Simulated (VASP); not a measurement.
# TiHg (P4/mmm) in VASP: single point with r2SCAN

Aim: the single point of TiHg with r2SCAN.

All numbers are computed with VASP 6.6.1; they aren't measurements. Logs are shortened: lines on timing, memory, paths and dates and some standing lists are left out, and cuts for length are marked.

**1. The cell of the first run**

It takes space group P4/mmm (No. 123, tetragonal). Conventional cell: a = 3.250 Å, b = 3.250 Å, c = 4.364 Å, α = 90.00°, β = 90.00°, γ = 90.00°. Ti (site symmetry 4/mmm) has 8 Hg at 3.17 Å and 6 Ti at 3.25 to 4.36 Å within 4.4 Å. Within 4.4 Å of Hg (site symmetry 4/mmm) lie 8 Ti at 3.17 Å and 6 Hg at 3.25 to 4.36 Å.

**2. Single point, r2SCAN (strain +0.080 along x and y, +0.080 along z)**

File POSCAR:

```
TiHg
1.0
    3.2497200000      0.0000000000      0.0000000000
    0.0000000000      3.2497200000      0.0000000000
    0.0000000000      0.0000000000      4.3642800000
Ti Hg
1 1
Direct
    0.5000000000      0.5000000000      0.5000000000
    0.0000000000      0.0000000000      0.0000000000
```

File INCAR.step1:

```
ALGO = Normal ; EDIFF = 1E-4
ENCUT = 520 ; GGA = PE
ISMEAR = 0 ; LASPH = T
LCHARG = F ; LREAL = F
LWAVE = T ; NBANDS = 19
NELM = 60 ; PREC = Accurate
SIGMA = 0.15
```

File INCAR.step2:

```
ALGO = Normal ; EDIFF = 1E-7
ENCUT = 520 ; ISIF = 2
ISMEAR = 0 ; ISTART = 1
LASPH = T ; LCHARG = T
LELF = T ; LMIXTAU = T
LREAL = F ; LVHAR = T
LWAVE = F ; METAGGA = R2SCAN
NBANDS = 19 ; NELM = 60
PREC = Accurate ; SIGMA = 0.15
```

File KPOINTS:

```
k-points
0
Gamma
  16 16 12
```

Potentials or basis: VASP PAW PBE potentials, release 64 (Ti_sv, Hg).

Command:

```sh
$ cat potpaw_PBE.64/Ti_sv/POTCAR potpaw_PBE.64/Hg/POTCAR > POTCAR
$ cp INCAR.step1 INCAR
$ mpirun -np 1 vasp_std > vasp.out
$ cp INCAR.step2 INCAR
$ mpirun -np 1 vasp_std > vasp.out
```

OUTCAR:

```text
EDIFF = 1E-7
   ENCUT = 520
   ISIF = 2
   ISMEAR = 0
   ISTART = 1
   LASPH = T
   LREAL = F
   METAGGA = R2SCAN
   NELM = 60
   PREC = Accurate

 ion  position               nearest neighbor table
   1  0.500  0.500  0.500-   2 3.17   2 3.17   2 3.17   2 3.17   2 3.17   2 3.17   2 3.17   2 3.17

   2  0.000  0.000  0.000-   1 3.17   1 3.17   1 3.17   1 3.17   1 3.17   1 3.17   1 3.17   1 3.17

  LATTYP: Found a simple tetragonal cell.
 ALAT       =     3.2497200000
 C/A-ratio  =     1.3429710867

  Lattice vectors:

 A1 = (   3.2497200000,   0.0000000000,   0.0000000000)
 A2 = (   0.0000000000,   3.2497200000,   0.0000000000)
 A3 = (   0.0000000000,   0.0000000000,   4.3642800000)

Analysis of symmetry for initial positions (statically):
=====================================================================
 Subroutine PRICEL returns:
 Original cell was already a primitive cell.

 Routine SETGRP: Setting up the symmetry group for a
 simple tetragonal supercell.

 Subroutine GETGRP returns: Found 16 space group operations
 (whereof 16 operations were pure point group operations)
 out of a pool of 16 trial point group operations.

The static configuration has the point symmetry D_4h.

Analysis of symmetry for dynamics (positions and initial velocities):
=====================================================================
 Subroutine PRICEL returns:
 Original cell was already a primitive cell.

 Routine SETGRP: Setting up the symmetry group for a
 simple tetragonal supercell.

 Subroutine GETGRP returns: Found 16 space group operations
 (whereof 16 operations were pure point group operations)
 out of a pool of 16 trial point group operations.

The dynamic configuration has the point symmetry D_4h.

 Subroutine INISYM returns: Found 16 space group operations
 (whereof 16 operations are pure point group operations),
 and found     1 'primitive' translations

----------------------------------------------------------------------------------------

                                     Primitive cell

  volume of cell :      46.0898

  direct lattice vectors                    reciprocal lattice vectors
     3.249720000  0.000000000  0.000000000     0.307718819  0.000000000  0.000000000
     0.000000000  3.249720000  0.000000000     0.000000000  0.307718819  0.000000000
     0.000000000  0.000000000  4.364280000     0.000000000  0.000000000  0.229132870

  length of vectors
     3.249720000  3.249720000  4.364280000     0.307718819  0.307718819  0.229132870

  position of ions in fractional coordinates (direct lattice)
     0.500000000  0.500000000  0.500000000
     0.000000000  0.000000000  0.000000000

  ion indices of the primitive-cell ions
   primitive index   ion index
                 1           1
                 2           2

----------------------------------------------------------------------------------------

 KPOINTS: k-points

Automatic generation of k-mesh.
 Grid dimensions read from file:
 generate k-points for:   16   16   12

 Generating k-lattice:

  Cartesian coordinates                     Fractional coordinates (reciprocal lattice)
     0.019232426  0.000000000  0.000000000     0.062500000  0.000000000  0.000000000
     0.000000000  0.019232426  0.000000000     0.000000000  0.062500000  0.000000000
     0.000000000  0.000000000  0.019094406     0.000000000  0.000000000  0.083333333

  Length of vectors
     0.019232426  0.019232426  0.019094406

  Shift w.r.t. Gamma in fractional coordinates (k-lattice)
     0.000000000  0.000000000  0.000000000

 Subroutine IBZKPT returns following result:
 ===========================================

 Found    315 irreducible k-points:

 Following reciprocal coordinates:
            Coordinates               Weight
  0.000000  0.000000  0.000000      1.000000
  0.062500  0.000000  0.000000      4.000000
  0.125000  0.000000  0.000000      4.000000
  0.187500  0.000000  0.000000      4.000000
  0.250000  0.000000  0.000000      4.000000
  0.312500  0.000000  0.000000      4.000000
[... 16 lines left out ...]
  0.437500  0.125000  0.000000      8.000000
  0.500000  0.125000  0.000000      4.000000
 [... further k-points ...]
   k-points           NKPTS =    315   k-points in BZ     NKDIM =    315   number of bands    NBANDS=     19
   number of dos      NEDOS =    301   number of ions     NIONS =      2
   total plane-waves  NPLWV =  18432
   dimension x,y,z NGX =    24 NGY =   24 NGZ =   32
   dimension x,y,z NGXF=    48 NGYF=   48 NGZF=   64
   ions per type =               1   1
   NGX,Y,Z   is equivalent  to a cutoff of  12.28, 12.28, 12.19 a.u.
   NGXF,Y,Z  is equivalent  to a cutoff of  24.56, 24.56, 24.38 a.u.
 SYSTEM =  unknown system
   PREC   = accura    normal or accurate (medium, high low for compatibility)
   ISTART =      1    job   : 0-new  1-cont  2-samecut
   ICHARG =      0    charge: 1-file 2-atom 10-const
   ISPIN  =      1    spin polarized calculation?
   LNONCOLLINEAR =      F non collinear calculations
   LSORBIT =      F    spin-orbit coupling
   LASPH  =      T    aspherical Exc in radial PAW
   ENCUT  =  520.0 eV  38.22 Ry    6.18 a.u.   6.04  6.04  8.11*2*pi/ulx,y,z
   NELM   =     60;   NELMIN=  2; NELMDL=  0     # of ELM steps
   EDIFF  = 0.1E-06   stopping-criterion for ELM
   LREAL  =      F    real-space projection
   EDIFFG = 0.1E-05   stopping-criterion for IOM
   NSW    =      0    number of steps for IOM
   IBRION =     -1    ionic relax: 0-MD 1-quasi-New 2-CG
   NFREE  =      0    steps in history (QN), initial steepest desc. (CG)
   ISIF   =      2    stress and relaxation
   ISYM   =      2    0-nonsym 1-usesym 2-fastsym
   POTIM  = 0.5000    time-step for ionic-motion
   TEBEG  =    0.0;   TEEND  =   0.0 temperature during run
   PSTRESS=    0.0 pullay stress
   NELECT =      24.0000    total number of electrons
   NUPDOWN=      -1.0000    fix difference up-down
   EMIN   =  10.00;   EMAX   =-10.00  energy-range for DOS
   EFERMI =   0.00;   METHOD = LEGACY
   ISMEAR =     0;   SIGMA  =   0.15  broadening in eV -4-tet -1-fermi 0-gaus
   EFERMI_NEDOS =   21; number of points for ismear=-14 and -15
   IALGO  =     38    algorithm
   IMIX   =      4    mixing-type and parameters
     AMIX     =   0.40;   BMIX     =  1.00
     AMIX_MAG =   1.60;   BMIX_MAG =  1.00
  volume/ion in A,a.u.               =      23.04       155.51
  Fermi-wavevector in a.u.,A,eV,Ry     =   1.317075  2.488910 23.601833  1.734686
  Thomas-Fermi vector in A             =   2.447142
   LORBIT       =      0    0 simple, 1 ext, 2 COOP (PROOUT), +10 PAW based schemes
   METAGGA = R2SCAN    functional components
   LHFCALC =     F    Hartree Fock is set to
   AEXX    =    0.0000 exact exchange contribution
   IVDW    =     0    specifies the selected vdW correction
   LEPSILON=     F    determine dielectric tensor
   LRPA    =     F    only Hartree local field effects (RPA)
 non-spin polarized calculation
 Gauss-broadening in eV      SIGMA  =   0.15
  energy-cutoff  :      520.00
  volume of cell :       46.09
 maximum number of plane-waves:      1264
   NGX = 13   NGY = 13   NGZ = 17

 number of electron      24.0000007 magnetization

 Free energy of the ion-electron system (eV)
  ---------------------------------------------------
  ext. energy  EPLUGINS =         0.00000000
  ---------------------------------------------------
  free energy    TOTEN  =       -61.87252427 eV

  energy without entropy =      -61.83644647  energy(sigma->0) =      -61.85448537

 E-fermi :   4.3295     XC(G=0): -11.4411

 val. band max:        4.3275586271   @ k =   0.4375   0.4375   0.0000
 cond. band min:       4.3307108591   @ k =   0.3125   0.2500   0.0833
 fundamental gap:      0.0031522321
 Fermi energy:         4.3295170811

 k-point     1 :       0.0000    0.0000    0.0000
  band No.  band energies     occupation
      1     -55.5811      2.00000
      2     -30.9451      2.00000
      3     -30.6061      2.00000
      4     -30.6061      2.00000
      5      -4.0070      2.00000
      6      -3.5947      2.00000
[... 11 lines left out ...]
     18      12.1355      0.00000
     19      12.1355      0.00000

 k-point     2 :       0.0625    0.0000    0.0000
  band No.  band energies     occupation
      1     -55.5807      2.00000
      2     -30.9447      2.00000
      3     -30.6108      2.00000
      4     -30.6057      2.00000
      5      -3.9398      2.00000
      6      -3.5687      2.00000
[... 11 lines left out ...]
     18      11.7063      0.00000
     19      12.2561      0.00000

 k-point     3 :       0.1250    0.0000    0.0000
  band No.  band energies     occupation
      1     -55.5796      2.00000
      2     -30.9434      2.00000
      3     -30.6240      2.00000
      4     -30.6047      2.00000
      5      -3.7718      2.00000
      6      -3.4612      2.00000
[... 11 lines left out ...]
     18      10.9800      0.00000
     19      12.6052      0.00000

 k-point     4 :       0.1875    0.0000    0.0000
  band No.  band energies     occupation
      1     -55.5779      2.00000
      2     -30.9416      2.00000
      3     -30.6438      2.00000
      4     -30.6031      2.00000
      5      -3.6274      2.00000
      6      -3.1618      2.00000
[... 11 lines left out ...]
     18      10.6207      0.00000
     19      13.1519      0.00000

 k-point     5 :       0.2500    0.0000    0.0000
  band No.  band energies     occupation
      1     -55.5759      2.00000
      2     -30.9394      2.00000
      3     -30.6671      2.00000
      4     -30.6013      2.00000
      5      -3.5409      2.00000
      6      -3.0318      2.00000
[... 11 lines left out ...]
     18      10.5216      0.00000
     19      13.8598      0.00000
[... 334 lines left out ...]
      2     -30.9355      2.00000
      3     -30.6884      2.00000
      4     -30.6169      2.00000
      5      -3.2650      2.00000
      6      -2.9918      2.00000
[... 11 lines left out ...]
     18      10.4107      0.00000
     19      12.7542      0.00000

 k-point    22 :       0.3750    0.1250    0.0000
  band No.  band energies     occupation
      1     -55.5707      2.00000
      2     -30.9336      2.00000
      3     -30.7079      2.00000
      4     -30.6152      2.00000
      5      -3.2222      2.00000
      6      -3.0857      2.00000
[... 11 lines left out ...]
     18      10.5898      0.00000
     19      13.4046      0.00000

 k-point    23 :       0.4375    0.1250    0.0000
  band No.  band energies     occupation
      1     -55.5696      2.00000
      2     -30.9324      2.00000
      3     -30.7209      2.00000
      4     -30.6141      2.00000
      5      -3.1926      2.00000
      6      -3.1467      2.00000
[... 11 lines left out ...]
     18      11.1587      0.00000
     19      13.4923      0.00000

 k-point    24 :       0.5000    0.1250    0.0000
  band No.  band energies     occupation
      1     -55.5692      2.00000
      2     -30.9320      2.00000
      3     -30.7255      2.00000
      4     -30.6137      2.00000
      5      -3.1817      2.00000
      6      -3.1679      2.00000
[... 11 lines left out ...]
     18      11.8289      0.00000
     19      12.7631      0.00000

 [... further k-points ...]

------------------------ aborting loop because EDIFF is reached ----------------------------------------

  FORCE on cell =-STRESS in cart. coord.  units (eV):
  Direction    XX          YY          ZZ          XY          YZ          ZX
  --------------------------------------------------------------------------------------
  -------------------------------------------------------------------------------------
  Total       -4.4551153     -4.4551153     -4.3316828      0.0000000      0.0000000      0.0000000
  in kB     -154.8691941   -154.8691941   -150.5784203      0.0000000      0.0000000      0.0000000
  external PRESSURE =    -153.4389362 kB  Pullay stress =       0.0000000 kB

 VOLUME and BASIS-vectors are now :
 -----------------------------------------------------------------------------
  energy-cutoff  :      520.00
  volume of cell :       46.09
      direct lattice vectors                 reciprocal lattice vectors
     3.249720000  0.000000000  0.000000000     0.307718819  0.000000000  0.000000000
     0.000000000  3.249720000  0.000000000     0.000000000  0.307718819  0.000000000
     0.000000000  0.000000000  4.364280000     0.000000000  0.000000000  0.229132870

 POSITION                                       TOTAL-FORCE (eV/Angst)
 -----------------------------------------------------------------------------------
      1.62486      1.62486      2.18214         0.000000      0.000000      0.000000
      0.00000      0.00000      0.00000         0.000000      0.000000      0.000000
 -----------------------------------------------------------------------------------
    total drift:                                0.000000      0.000000     -0.000000

  FREE ENERGIE OF THE ION-ELECTRON SYSTEM (eV)
  ---------------------------------------------------
  free  energy   TOTEN  =       -61.8725242717 eV

  energy  without entropy=      -61.8364464705  energy(sigma->0) =      -61.85448537
```

It took 6.7 min on 1 thread of AMD EPYC 9R45 (Zen 5), shared host; peak memory 0.36 GiB.

Results:

```
Free energy            : -61.8725 eV
Pressure               : -15.3 GPa
Band gap on the k mesh : zero (bands 12 and 13 overlap by 0.95 eV)
```

Levels at points of the mesh, in eV from the Fermi level:
```
           k point  band 8  band 9  band 10  band 11  band 12  band 13  band 14  band 15  band 16  band 17
(0.00, 0.00, 0.00)   -6.90   -6.90    -6.62    -0.42    -0.33     1.05     1.49     1.49     2.16     5.65
(0.50, 0.00, 0.00)   -7.05   -6.79    -3.91    -3.13    -0.71    -0.20     1.22     1.41     2.71     6.55
(0.50, 0.50, 0.00)   -7.11   -6.15    -2.21     0.27     0.27     0.82     0.82     1.05     2.35     2.96
(0.00, 0.00, 0.50)   -6.89   -6.61    -6.24    -4.27    -0.57     0.73     1.03     1.03     2.12    10.55
(0.50, 0.00, 0.50)   -6.87   -6.76    -3.73    -1.25    -0.84    -0.36     1.48     1.50     1.51     2.55
(0.50, 0.50, 0.50)   -6.70   -6.14    -1.38    -1.21    -1.21     0.16     1.35     2.35     4.84     4.84
```

Caveat: the cell differs from its parent crystal (strain +0.080 along x and y, +0.080 along z); the cell stands under tension; the PAW data sets were made with another functional, which shifts forces and pressure a little; spin-orbit coupling is left out, which moves the levels of the heavy elements.
